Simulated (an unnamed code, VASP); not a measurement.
# H in two plane-wave programs

One calculation is typed for both programs; each brings its own data sets. How far apart do they land? The cell is taken from a series of runs on this material, whose earlier steps may have relaxed, scaled, displaced or heated it; both programs get it as it stands.

Method: plane waves, with VASP 6.6.1 beside it; LDA, in the unnamed code.

## (1) The starting structure

The structure is tetragonal, space group I4/mmm (No. 139). Conventional cell: a = 2.817 Å, b = 2.817 Å, c = 3.873 Å, α = 90.00°, β = 90.00°, γ = 90.00°. Nearest to H lie 1 H at 0.77 Å.

As a file:

```cif
data_structure
_symmetry_space_group_name_H-M 'P 1'
_symmetry_Int_Tables_number 1
_cell_length_a 2.7780
_cell_length_b 2.7780
_cell_length_c 2.7780
_cell_angle_alpha 119.077
_cell_angle_beta 119.077
_cell_angle_gamma 91.605
_cell_volume 15.36
loop_
_atom_site_label
_atom_site_type_symbol
_atom_site_fract_x
_atom_site_fract_y
_atom_site_fract_z
_atom_site_occupancy
H1 H 0.90010 0.90010 0.00000 1
H2 H 0.09990 0.09990 0.00000 1
```

## (2) VASP: zone-centre phonons, LDA

Second derivatives magnify differences that forces hide, and they need a tight electronic threshold.

Lines of VASP's logs that name or quote its potential files are left out.

The input, INCAR:

```
SYSTEM = H
PREC = Accurate
ENCUT = 500
EDIFF = 1E-08
NELM = 120
ISMEAR = 0
SIGMA = 0.01
LREAL = .FALSE.
ALGO = Normal
GGA = CA
NBANDS = 7
LORBIT = 11
LWAVE = .FALSE.
LCHARG = .FALSE.
ISIF = 2
IBRION = 8
LEPSILON = .TRUE.
LASPH = .TRUE.
GGA_COMPAT = .FALSE.
EFERMI = MIDGAP
KPAR = 2
```

The input, POSCAR:

```
H
1.0
   -1.4083369613      1.4083369613      1.9366474141
    1.4083369613     -1.4083369613      1.9366474141
    1.4083369613      1.4083369613     -1.9366474141
H
2
Direct
    0.9001007633      0.9001007633      0.0000000000
    0.0998992367      0.0998992367      0.0000000000
```

The input, KPOINTS:

```
Automatic mesh
0
Gamma
12 12 12
0 0 0
```

The projector-augmented-wave data sets are H (LDA family, release 64).

Started as:

```sh
mpirun -np 2 vasp_std
```

The program printed:

```text
[banner, memory and clock lines left out]
running    2 mpi-ranks, on    1 nodes
 distrk:  each k-point on    1 cores,    2 groups
 distr:  one band on    1 cores,    1 groups

 POSCAR found type information on POSCAR H
 POSCAR found :  1 types and       2 ions
 LDA part: xc-table for (Slater(with rela. corr.)+CA(PZ))
 , standard interpolation
 POSCAR, INCAR and KPOINTS ok, starting setup
 FFT: planning ... GRIDC
 FFT: planning ... GRID_SOFT
 FFT: planning ... GRID
 WAVECAR not read
 entering main loop
       N       E                     dE             d eps       ncg     rms          rms(c)
DAV:   1    -0.708679037501E+01   -0.70868E+01   -0.46615E+02  2338   0.181E+02
DAV:   2    -0.729865030118E+01   -0.21186E+00   -0.21186E+00  3087   0.951E+00
DAV:   3    -0.729884063506E+01   -0.19033E-03   -0.19033E-03  2471   0.283E-01
DAV:   4    -0.729884075843E+01   -0.12336E-06   -0.12336E-06  3332   0.764E-03
DAV:   5    -0.729884075848E+01   -0.52815E-10   -0.52831E-10  2541   0.835E-05    0.416E+00
DAV:   6    -0.695711988416E+01    0.34172E+00   -0.19821E-01  2289   0.157E+00    0.225E+00
DAV:   7    -0.680888984644E+01    0.14823E+00   -0.33861E-01  2352   0.216E+00    0.207E-01
DAV:   8    -0.680973902735E+01   -0.84918E-03   -0.17860E-03  2471   0.198E-01    0.734E-02
DAV:   9    -0.680958530677E+01    0.15372E-03   -0.32802E-04  2702   0.685E-02    0.660E-03
DAV:  10    -0.680958583036E+01   -0.52359E-06   -0.33028E-06  2597   0.123E-02    0.154E-03
DAV:  11    -0.680958602690E+01   -0.19655E-06   -0.88024E-08  2597   0.146E-03    0.111E-04
DAV:  12    -0.680958602806E+01   -0.11546E-08   -0.22878E-10  2401   0.923E-05
   1 F= -.68095860E+01 E0= -.68095860E+01  d E =0.000000E+00
 Linear response reoptimize wavefunctions to high precision
DAV:   1    -0.680958602822E+01   -0.15835E-09   -0.85080E-11  2457   0.454E-05
DAV:   2    -0.680958602822E+01   -0.42633E-13   -0.29581E-13  1267   0.406E-06
 Linear response G [H, r] |phi>, progress :
  Direction:   1
       N       E                     dE             d eps       ncg     rms
RMM:   1    -0.780516691986E+01   -0.78052E+01   -0.87751E+00  4466   0.119E+01
RMM:   2    -0.787507367112E+01   -0.69907E-01   -0.57877E-02  3642   0.144E+00
RMM:   3    -0.787524965896E+01   -0.17599E-03   -0.88840E-05  3745   0.531E-02
RMM:   4    -0.787524992978E+01   -0.27081E-06   -0.31499E-07  3801   0.259E-03
RMM:   5    -0.787524993094E+01   -0.11650E-08   -0.13698E-09  3367   0.159E-04
 Linear response G [H, r] |phi>, progress :
  Direction:   2
       N       E                     dE             d eps       ncg     rms
RMM:   1    -0.720035070794E+01   -0.72004E+01   -0.91992E+00  4496   0.119E+01
RMM:   2    -0.727051622487E+01   -0.70166E-01   -0.61137E-02  3626   0.151E+00
RMM:   3    -0.727070138733E+01   -0.18516E-03   -0.97784E-05  3734   0.555E-02
RMM:   4    -0.727070167215E+01   -0.28481E-06   -0.32907E-07  3757   0.266E-03
RMM:   5    -0.727070167339E+01   -0.12398E-08   -0.14234E-09  3254   0.162E-04
 Linear response G [H, r] |phi>, progress :
  Direction:   3
       N       E                     dE             d eps       ncg     rms
RMM:   1    -0.756714962490E+01   -0.75671E+01   -0.10540E+01  4905   0.146E+01
RMM:   2    -0.759361192125E+01   -0.26462E-01   -0.15887E-02  3583   0.706E-01
RMM:   3    -0.759365582505E+01   -0.43904E-04   -0.40830E-05  3615   0.326E-02
RMM:   4    -0.759365591881E+01   -0.93757E-07   -0.10792E-07  3554   0.180E-03
RMM:   5    -0.759365591905E+01   -0.24220E-09   -0.43974E-10  3256   0.100E-04
 Linear response to external field (no local field effect), progress :
  Direction:   1
       N       E                     dE             d eps       ncg     rms          rms(c)
RMM:   1    -0.409638542281E-01   -0.40964E-01   -0.34474E-02  4702   0.713E-01
RMM:   2    -0.413476209039E-01   -0.38377E-03   -0.22273E-04  3543   0.866E-02
RMM:   3    -0.413487629269E-01   -0.11420E-05   -0.54580E-07  3551   0.347E-03
RMM:   4    -0.413487646684E-01   -0.17416E-08   -0.19468E-09  3310   0.193E-04
 change of polarisation eV/A/(eV/A) component  1 :     0.083    -0.015     0.041
 dielectric tensor                  component  1 :     1.974    -0.171     0.482
 Linear response to external field (no local field effect), progress :
  Direction:   2
       N       E                     dE             d eps       ncg     rms          rms(c)
RMM:   1    -0.357722430891E-01   -0.35772E-01   -0.34017E-02  4667   0.697E-01
RMM:   2    -0.361400922200E-01   -0.36785E-03   -0.23537E-04  3543   0.874E-02
RMM:   3    -0.361413952535E-01   -0.13030E-05   -0.63333E-07  3547   0.356E-03
RMM:   4    -0.361413971734E-01   -0.19199E-08   -0.22974E-09  3247   0.198E-04
 change of polarisation eV/A/(eV/A) component  2 :    -0.015     0.072     0.041
 dielectric tensor                  component  2 :    -0.171     1.851     0.482
 Linear response to external field (no local field effect), progress :
  Direction:   3
       N       E                     dE             d eps       ncg     rms          rms(c)
RMM:   1    -0.648438978706E-01   -0.64844E-01   -0.83299E-02  4661   0.115E+00
RMM:   2    -0.651863191978E-01   -0.34242E-03   -0.20625E-04  3470   0.773E-02
RMM:   3    -0.651870280221E-01   -0.70882E-06   -0.30795E-07  3373   0.282E-03
RMM:   4    -0.651870287066E-01   -0.68452E-09   -0.80375E-10  3161   0.142E-04
 change of polarisation eV/A/(eV/A) component  3 :     0.041     0.041     0.130
 dielectric tensor                  component  3 :     0.482     0.482     2.535
 Linear response to external field, progress :
  Direction:   1
       N       E                     dE             d eps       ncg     rms          rms(c)
RMM:   1    -0.383680486647E-01   -0.38368E-01   -0.34245E-02  8047   0.705E-01
RMM:   2    -0.387438565651E-01   -0.37581E-03   -0.22905E-04  6097   0.870E-02    0.263E-01
RMM:   3    -0.383568650692E-01    0.38699E-03   -0.20275E-04  6194   0.768E-02    0.156E-01
RMM:   4    -0.411109017613E-01   -0.27540E-02   -0.47773E-04  6178   0.118E-01    0.124E-02
RMM:   5    -0.412995287056E-01   -0.18863E-03   -0.14783E-06  6255   0.752E-03    0.130E-03
RMM:   6    -0.413239413509E-01   -0.24413E-04   -0.20973E-08  6322   0.787E-04    0.191E-04
RMM:   7    -0.413242656626E-01   -0.32431E-06   -0.12471E-09  6137   0.185E-04    0.183E-05
RMM:   8    -0.413239601308E-01    0.30553E-06   -0.67150E-12  3140   0.171E-05    0.560E-06
 change of polarisation eV/A/(eV/A) component  1 :     0.075    -0.003     0.040
 dielectric tensor                  component  1 :     1.879    -0.035     0.469
 Linear response to external field, progress :
  Direction:   2
       N       E                     dE             d eps       ncg     rms          rms(c)
RMM:   1    -0.383680486517E-01   -0.38368E-01   -0.34245E-02  8049   0.705E-01
RMM:   2    -0.387438565580E-01   -0.37581E-03   -0.22904E-04  6097   0.870E-02    0.263E-01
RMM:   3    -0.383568659237E-01    0.38699E-03   -0.20273E-04  6194   0.768E-02    0.156E-01
RMM:   4    -0.411108964604E-01   -0.27540E-02   -0.47768E-04  6178   0.118E-01    0.124E-02
RMM:   5    -0.412995475749E-01   -0.18865E-03   -0.14783E-06  6254   0.752E-03    0.130E-03
RMM:   6    -0.413239592032E-01   -0.24412E-04   -0.20977E-08  6318   0.787E-04    0.191E-04
RMM:   7    -0.413242840179E-01   -0.32481E-06   -0.12459E-09  6129   0.185E-04    0.183E-05
RMM:   8    -0.413239785093E-01    0.30551E-06   -0.70134E-12  3130   0.171E-05    0.561E-06
 change of polarisation eV/A/(eV/A) component  2 :    -0.003     0.075     0.004
 dielectric tensor                  component  2 :    -0.035     1.879     0.049
 Linear response to external field, progress :
  Direction:   3
       N       E                     dE             d eps       ncg     rms          rms(c)
RMM:   1    -0.648438978706E-01   -0.64844E-01   -0.83299E-02  4661   0.115E+00
RMM:   2    -0.651863191978E-01   -0.34242E-03   -0.20625E-04  3470   0.773E-02    0.608E-01
RMM:   3    -0.592073766101E-01    0.59789E-02   -0.15478E-03  3495   0.200E-01    0.290E-01
RMM:   4    -0.630615645899E-01   -0.38542E-02   -0.14833E-03  3485   0.199E-01    0.394E-02
RMM:   5    -0.638373291576E-01   -0.77576E-03   -0.83264E-06  3570   0.173E-02    0.139E-03
RMM:   6    -0.638840504804E-01   -0.46721E-04   -0.93237E-08  3598   0.155E-03    0.713E-04
RMM:   7    -0.638860899224E-01   -0.20394E-05   -0.82905E-09  3629   0.501E-04    0.137E-04
RMM:   8    -0.638873661260E-01   -0.12762E-05   -0.11499E-10  3038   0.562E-05    0.426E-05
RMM:   9    -0.638869793187E-01    0.38681E-06   -0.76702E-14  1681   0.145E-05    0.390E-06
 change of polarisation eV/A/(eV/A) component  3 :     0.037     0.037     0.110
 dielectric tensor                  component  3 :     0.435     0.431     2.292
 Linear response DOF=           2
 Linear response progress:
  Degree of freedom:   1/  2
       N       E                     dE             d eps       ncg     rms          rms(c)
RMM:   1    -0.145634061925E-01   -0.14563E-01   -0.91160E-03 11679   0.472E-01
RMM:   2    -0.145738648374E-01   -0.10459E-04   -0.96844E-06 10237   0.187E-02    0.949E-02
RMM:   3    -0.147795605037E-01   -0.20570E-03   -0.98722E-06 11441   0.150E-02    0.558E-02
RMM:   4    -0.152680259736E-01   -0.48847E-03   -0.19339E-05 10735   0.212E-02    0.164E-03
RMM:   5    -0.152609729380E-01    0.70530E-05   -0.40488E-08 11499   0.133E-03    0.370E-04
RMM:   6    -0.152586298019E-01    0.23431E-05   -0.13171E-09 11034   0.275E-04    0.724E-05
RMM:   7    -0.152584276276E-01    0.20217E-06   -0.97412E-11 11702   0.601E-05    0.524E-06
RMM:   8    -0.152584549245E-01   -0.27297E-07   -0.32783E-13 11246   0.354E-06    0.169E-06
RMM:   9    -0.152584671037E-01   -0.12179E-07    0.77311E-13 10540   0.114E-06    0.258E-07
RMM:  10    -0.152584680398E-01   -0.93612E-09   -0.64942E-14  6987   0.175E-07    0.277E-08
 first order change of Fermi-energy  -0.55096E-04
 force on displaced ion       1 direction 1 :  -0.172  -0.000  -0.000
 Born effective charge ion    1 direction 1 :   0.000   0.000  -0.000
 Linear response progress:
  Degree of freedom:   2/  2
       N       E                     dE             d eps       ncg     rms          rms(c)
RMM:   1    -0.172711616127E-01   -0.17271E-01   -0.94549E-03  3862   0.527E-01
RMM:   2    -0.173167835585E-01   -0.45622E-04   -0.35269E-05  3535   0.340E-02    0.192E-01
RMM:   3    -0.172759337404E-01    0.40850E-04   -0.88848E-05  3655   0.470E-02    0.101E-01
RMM:   4    -0.179446109299E-01   -0.66868E-03   -0.10127E-04  3558   0.506E-02    0.798E-03
RMM:   5    -0.179442513417E-01    0.35959E-06   -0.31183E-07  3710   0.307E-03    0.122E-03
RMM:   6    -0.179441107886E-01    0.14055E-06   -0.21922E-09  3704   0.307E-04    0.571E-04
RMM:   7    -0.179428227734E-01    0.12880E-05   -0.16474E-09  3610   0.308E-04    0.539E-05
RMM:   8    -0.179425684324E-01    0.25434E-06   -0.28873E-11  3913   0.420E-05    0.130E-05
RMM:   9    -0.179425145358E-01    0.53897E-07   -0.15043E-11  3913   0.694E-06    0.137E-06
RMM:  10    -0.179425183866E-01   -0.38507E-08    0.75766E-13  3417   0.887E-07    0.395E-07
 first order change of Fermi-energy  -0.21341E+01
 force on displaced ion       1 direction 3 :  -0.000  -0.000 -30.115
 Born effective charge ion    1 direction 3 :   0.000   0.000   0.000
 Born effective charges drift removed
 Linear response finished
```

OUTCAR, selected parts (step 2):

```text
ion  position               nearest neighbor table
   1  0.900  0.900  0.000-   2 0.77
   2  0.100  0.100  0.000-   1 0.77

  LATTYP: Found a body centered tetragonal cell.
 ALAT       =     2.8166739226
 C/A-ratio  =     1.3751307161

 Subroutine GETGRP returns: Found 16 space group operations
 (whereof 16 operations were pure point group operations)

The static configuration has the point symmetry D_4h.

 Found    163 irreducible k-points:

   k-points           NKPTS =    163   k-points in BZ     NKDIM =    163   number of bands    NBANDS=      7

   dimension x,y,z NGX =    20 NGY =   20 NGZ =   20
   dimension x,y,z NGXF=    40 NGYF=   40 NGZF=   40

   ENCUT  =  500.0 eV  36.75 Ry    6.06 a.u.   5.06  5.06  5.06*2*pi/ulx,y,z

   NELECT =       2.0000    total number of electrons

 k-points in reciprocal lattice and weights: Automatic mesh
   0.00000000  0.00000000  0.00000000       0.001
   0.08333333  0.00000000 -0.00000000       0.005
   0.16666667  0.00000000 -0.00000000       0.005
   0.25000000 -0.00000000  0.00000000       0.005
   0.33333333  0.00000000 -0.00000000       0.005
   0.41666667  0.00000000  0.00000000       0.005
   0.50000000 -0.00000000  0.00000000       0.002
   0.08333333  0.08333333 -0.00000000       0.005
   0.16666667  0.08333333 -0.00000000       0.009
[...]
-0.41666667 -0.41666667  0.41666667       0.001
   0.50000000  0.50000000  0.50000000       0.001

 average (electrostatic) potential at core
       1 -38.9639       2 -38.9639

  Total       -0.0358736     -0.0358736     -0.0950565      0.0000000     -0.0000000      0.0000000
  in kB       -3.7407768     -3.7407768     -9.9121727      0.0000000     -0.0000000      0.0000000
  external PRESSURE =      -5.7979088 kB  Pullay stress =       0.0000000 kB

  energy-cutoff  :      500.00
  volume of cell :       15.36
      direct lattice vectors                 reciprocal lattice vectors
    -1.408336961  1.408336961  1.936647414     0.000000000  0.355028671  0.258178126
     1.408336961 -1.408336961  1.936647414     0.355028671  0.000000000  0.258178126
     1.408336961  1.408336961 -1.936647414     0.355028671  0.355028671  0.000000000

 POSITION                                       TOTAL-FORCE (eV/Angst)
 -----------------------------------------------------------------------------------
      0.00000      0.00000      3.48636         0.000000      0.000000      0.066097
      0.00000      0.00000      0.38694        -0.000000     -0.000000     -0.066097
 -----------------------------------------------------------------------------------
    total drift:                                0.000000      0.000000     -0.000000

 MACROSCOPIC STATIC DIELECTRIC TENSOR (including local field effects in DFT)
 ------------------------------------------------------
           1.878528     0.000000     0.000000
           0.000000     1.878528    -0.000000
          -0.000000    -0.000000     2.292017
 ------------------------------------------------------

 PIEZOELECTRIC TENSOR (including local field effects)  for field in x, y, z        (C/m^2)
          XX          YY          ZZ          XY          YZ          ZX
  --------------------------------------------------------------------------------
  x     0.00000     0.00000     0.00000     0.00000     0.00000     0.00000
  y     0.00000     0.00000     0.00000     0.00000     0.00000     0.00000
  z     0.00000     0.00000     0.00000     0.00000     0.00000     0.00000

 BORN EFFECTIVE CHARGES (including local field effects) (in |e|, cummulative output)
 ---------------------------------------------------------------------------------
 ion    1
    1     0.00000     0.00000     0.00000
    2     0.00000     0.00000     0.00000
    3     0.00000     0.00000     0.00000
 ion    2
    1     0.00000     0.00000     0.00000
    2     0.00000     0.00000     0.00000
    3     0.00000     0.00000     0.00000

 Eigenvectors and eigenvalues of the dynamical matrix
 ----------------------------------------------------

   1 f  =  121.326554 THz   762.317223 2PiTHz 4047.018227 cm-1   501.766085 meV
             X         Y         Z           dx          dy          dz
      0.000000  0.000000  3.486356     0.000000    0.000000   -0.707107
      0.000000  0.000000  0.386939     0.000000    0.000000    0.707107

   2 f  =    9.171834 THz    57.628335 2PiTHz  305.939463 cm-1    37.931642 meV
             X         Y         Z           dx          dy          dz
      0.000000  0.000000  3.486356     0.706604   -0.026659   -0.000000
      0.000000  0.000000  0.386939    -0.706604    0.026659    0.000000

   3 f  =    9.171834 THz    57.628335 2PiTHz  305.939463 cm-1    37.931642 meV
             X         Y         Z           dx          dy          dz
      0.000000  0.000000  3.486356    -0.026659   -0.706604   -0.000000
      0.000000  0.000000  0.386939     0.026659    0.706604    0.000000

   4 f  =    0.000000 THz     0.000000 2PiTHz    0.000000 cm-1     0.000000 meV
             X         Y         Z           dx          dy          dz
      0.000000  0.000000  3.486356     0.000000   -0.000000    0.707107
      0.000000  0.000000  0.386939     0.000000    0.000000    0.707107

   5 f/i=    0.000000 THz     0.000001 2PiTHz    0.000003 cm-1     0.000000 meV
             X         Y         Z           dx          dy          dz
      0.000000  0.000000  3.486356    -0.706715   -0.023531   -0.000000
      0.000000  0.000000  0.386939    -0.706715   -0.023531    0.000000

   6 f/i=    0.000000 THz     0.000002 2PiTHz    0.000011 cm-1     0.000001 meV
             X         Y         Z           dx          dy          dz
      0.000000  0.000000  3.486356    -0.023531    0.706715    0.000000
      0.000000  0.000000  0.386939    -0.023531    0.706715    0.000000

 MACROSCOPIC STATIC DIELECTRIC TENSOR IONIC CONTRIBUTION
 ------------------------------------------------------
           0.000000     0.000000     0.000000
           0.000000     0.000000     0.000000
           0.000000     0.000000     0.000000
 ------------------------------------------------------

 ELASTIC MODULI CONTR FROM IONIC RELAXATION (kBar)
 Direction    XX          YY          ZZ          XY          YZ          ZX
 --------------------------------------------------------------------------------
 XX          -0.0144     -0.0144      5.1830      0.0000      0.0000     -0.0000
 YY          -0.0144     -0.0144      5.1830      0.0000      0.0000     -0.0000
 ZZ           5.1830      5.1830  -1862.7685      0.0000     -0.0000      0.0000
 XY           0.0000      0.0000      0.0000      0.0000      0.0000      0.0000
 YZ           0.0000      0.0000     -0.0000      0.0000    -12.3691      0.0000
 ZX          -0.0000     -0.0000      0.0000      0.0000      0.0000    -12.8045
 --------------------------------------------------------------------------------

 PIEZOELECTRIC TENSOR IONIC CONTR  for field in x, y, z        (C/m^2)
          XX          YY          ZZ          XY          YZ          ZX
  --------------------------------------------------------------------------------
  x     0.00000     0.00000     0.00000     0.00000     0.00000     0.00000
  y     0.00000     0.00000     0.00000     0.00000     0.00000     0.00000
  z     0.00000     0.00000     0.00000     0.00000     0.00000     0.00000
```

[end of part 1 of 2]

[Lines on the potential files, build, host, timing and source positions are cut from VASP's logs without a mark.]

[Logs are printed without paths, hosts, clocks, repeated set-up lines and the standing remarks that a program may print on its own settings, such as how far it seeks lower states.]

[Hosts, paths, dates, database ids (printed as entryN), source tags and the programs' standing remarks are cut or masked in the printed files.]

[VASP runs that did not converge can be left out without a line of their own.]
